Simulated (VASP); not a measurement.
# Li2Pd (P6/mmm) in VASP: a series of runs, part 2 of 2

VASP 6.6.1. Earlier steps stand in the parts before.

## (3) Single point, r2SCAN (13.40 Å³/atom)

This run uses another cell than the first one, of 13.40 Å³/atom.

Input file POSCAR:

```
Li2Pd
1.0
    4.1745928014      0.0000000000      0.0000000000
   -2.0872964007      3.6153034165      0.0000000000
    0.0000000000      0.0000000000      2.6629430853
Li Pd
2 1
Direct
    0.3333333333      0.6666666667      0.5000000000
    0.6666666667      0.3333333333      0.5000000000
    0.0000000000      0.0000000000      0.0000000000
```

Input file INCAR.step1:

```
PREC = Accurate
ENCUT = 520
ISMEAR = 0
SIGMA = 0.1
LREAL = False
LASPH = True
NELM = 100
NBANDS = 15
GGA = PE
ALGO = Normal
EDIFF = 1E-4
LWAVE = True
LCHARG = False
```

Input file INCAR.step2:

```
PREC = Accurate
ENCUT = 520
EDIFF = 1E-6
ISMEAR = 0
SIGMA = 0.1
LREAL = False
LASPH = True
NELM = 100
ALGO = Normal
ISIF = 2
LWAVE = False
LCHARG = True
METAGGA = R2SCAN
LMIXTAU = True
LELF = True
LVHAR = True
NBANDS = 15
ISTART = 1
```

Input file KPOINTS:

```
regular mesh
0
Gamma
  12 12 16
```

Potentials or basis: VASP PAW PBE potentials, release 64 (Li_sv, Pd).

On the command line:

```console
$ cat potpaw_PBE.64/Li_sv/POTCAR potpaw_PBE.64/Pd/POTCAR > POTCAR
$ cp INCAR.step1 INCAR
$ mpirun -np 1 vasp_std > vasp.out
$ cp INCAR.step2 INCAR
$ mpirun -np 1 vasp_std > vasp.out
```

Wall time 3.1 min (1 thread of Intel Xeon Platinum 8488C (Sapphire Rapids), shared host); peak memory 0.23 GiB.

It converged, with:

```yaml
Free_energy: -28.7927 eV
Band_gap_on_the_k_mesh: zero (bands 8 and 9 overlap by 2.79 eV)
```

Levels at points of the mesh, in eV from the Fermi level:
| k point | band 5 | band 6 | band 7 | band 8 | band 9 | band 10 | band 11 | band 12 |
| --- | --- | --- | --- | --- | --- | --- | --- | --- |
| (0.00, 0.00, 0.00) | -3.34 | -3.34 | -1.22 | -1.22 | 4.29 | 4.29 | 6.10 | 6.10 |
| (0.50, 0.00, 0.00) | -2.48 | -2.08 | -1.87 | -1.31 | -1.24 | 0.78 | 7.75 | 13.21 |
| (0.00, 0.00, 0.50) | -3.58 | -2.40 | -2.40 | 0.90 | 1.95 | 7.42 | 7.42 | 8.19 |
| (0.50, 0.00, 0.50) | -2.87 | -2.01 | -1.28 | 0.66 | 1.45 | 4.22 | 7.66 | 7.71 |

Caveat: the cutoff is under 1.25 times the usual one of these potentials, so pressure, stress and relaxed cells hold a basis-set (Pulay) error; the PAW data sets were made with another functional, which shifts forces and pressure a little.

## (4) Single point, r2SCAN

This run uses another cell than the first one, of 13.81 Å³/atom.

Input file POSCAR:

```
Li2Pd
1.0
    4.2273002948      0.0000000000      0.0000000000
   -2.1136501474      3.6609494447      0.0000000000
    0.0000000000      0.0000000000      2.6772701144
Li Pd
2 1
Direct
    0.3333333333      0.6666666667      0.5000000000
    0.6666666667      0.3333333333      0.5000000000
    0.0000000000      0.0000000000      0.0000000000
```

Input file INCAR.step1:

```
SYSTEM = Li2Pd
  ALGO = Normal
  EDIFF = 1E-4
  ENCUT = 520
  GGA = PE
  ISMEAR = 0
  LASPH = .True.
  LCHARG = .False.
  LREAL = .False.
  LWAVE = .True.
  NBANDS = 15
  NELM = 100
  PREC = Accurate
  SIGMA = 0.1
```

Input file INCAR.step2:

```
SYSTEM = Li2Pd
  ALGO = Normal
  EDIFF = 1E-6
  ENCUT = 520
  ISIF = 2
  ISMEAR = 0
  ISTART = 1
  LASPH = .True.
  LCHARG = .False.
  LMIXTAU = .True.
  LREAL = .False.
  LWAVE = .False.
  METAGGA = R2SCAN
  NBANDS = 15
  NELM = 100
  PREC = Accurate
  SIGMA = 0.1
```

Input file KPOINTS:

```
k-points
0
Gamma
  12 12 16
  0 0 0
```

Potentials or basis: VASP PAW PBE potentials, release 64 (Li_sv, Pd).

On the command line:

```console
$ cat potpaw_PBE.64/Li_sv/POTCAR potpaw_PBE.64/Pd/POTCAR > POTCAR
$ cp INCAR.step1 INCAR
$ mpirun -np 1 vasp_std > vasp.out
$ cp INCAR.step2 INCAR
$ mpirun -np 1 vasp_std > vasp.out
```

OUTCAR:

```text
SYSTEM = Li2Pd
   EDIFF = 1E-6
   ENCUT = 520
   ISIF = 2
   ISMEAR = 0
   ISTART = 1
   LASPH = .True.
   LREAL = .False.
   METAGGA = R2SCAN
   NELM = 100
   PREC = Accurate

 ion  position               nearest neighbor table
   1  0.333  0.667  0.500-   2 2.44   2 2.44   2 2.44   3 2.78   3 2.78   3 2.78   3 2.78   3 2.78
                             3 2.78
   2  0.667  0.333  0.500-   1 2.44   1 2.44   1 2.44   3 2.78   3 2.78   3 2.78   3 2.78   3 2.78
[... 633 lines left out ...]

  FORCE on cell =-STRESS in cart. coord.  units (eV):
  Direction    XX          YY          ZZ          XY          YZ          ZX
  --------------------------------------------------------------------------------------
  -------------------------------------------------------------------------------------
  Total       -0.0767207     -0.0767207     -0.0637254      0.0000000     -0.0000000      0.0000000
  in kB       -2.9667019     -2.9667019     -2.4641894      0.0000000     -0.0000000      0.0000000
  external PRESSURE =      -2.7991978 kB  Pullay stress =       0.0000000 kB

 VOLUME and BASIS-vectors are now :
 -----------------------------------------------------------------------------
  energy-cutoff  :      520.00
  volume of cell :       41.43
      direct lattice vectors                 reciprocal lattice vectors
     4.227300295  0.000000000  0.000000000     0.236557597  0.136576592  0.000000000
    -2.113650147  3.660949445  0.000000000     0.000000000  0.273153185  0.000000000
     0.000000000  0.000000000  2.677270114     0.000000000  0.000000000  0.373514796

 POSITION                                       TOTAL-FORCE (eV/Angst)
 -----------------------------------------------------------------------------------
     -0.00000      2.44063      1.33864        -0.000000     -0.000000     -0.000000
      2.11365      1.22032      1.33864         0.000000      0.000000      0.000000
      0.00000      0.00000      0.00000        -0.000000      0.000000      0.000000
 -----------------------------------------------------------------------------------
    total drift:                                0.000000     -0.000000     -0.000000

  FREE ENERGIE OF THE ION-ELECTRON SYSTEM (eV)
  ---------------------------------------------------
  free  energy   TOTEN  =       -28.7993762657 eV

  energy  without entropy=      -28.7968816737  energy(sigma->0) =      -28.79812897
```

Wall time 3.9 min (1 thread of Intel Xeon Platinum 8488C (Sapphire Rapids), shared host); peak memory 0.23 GiB.

Results:

* Free energy: -28.7994 eV
* Band gap on the k mesh: zero (bands 8 and 9 overlap by 2.78 eV)

Caveat: the cutoff is under 1.25 times the usual one of these potentials, so pressure, stress and relaxed cells hold a basis-set (Pulay) error; the PAW data sets were made with another functional, which shifts forces and pressure a little.

## (5) Overview

| cell | gap on the mesh (eV) |
| --- | --- |
| a = 4.122, b = 4.122, c = 2.647 Å, angles 90.0, 90.0, 120.0°, 3 atoms | none |
| a = 4.175, b = 4.175, c = 2.663 Å, angles 90.0, 90.0, 120.0°, 3 atoms | none |
| a = 4.227, b = 4.227, c = 2.677 Å, angles 90.0, 90.0, 120.0°, 3 atoms | none |

Alike in all rows: task single point; level r2SCAN; potentials or basis VASP PAW PBE potentials, release 64 (Li_sv, Pd); no spin polarisation; k mesh 12 × 12 × 16; cutoff (eV) 520; smearing gaussian 0.1 eV.

Caveats: the cutoff is under 1.25 times the usual one of these potentials, so pressure, stress and relaxed cells hold a basis-set (Pulay) error; the PAW data sets were made with another functional, which shifts forces and pressure a little.

Absolute energies hang on the potentials; compare differences alone.
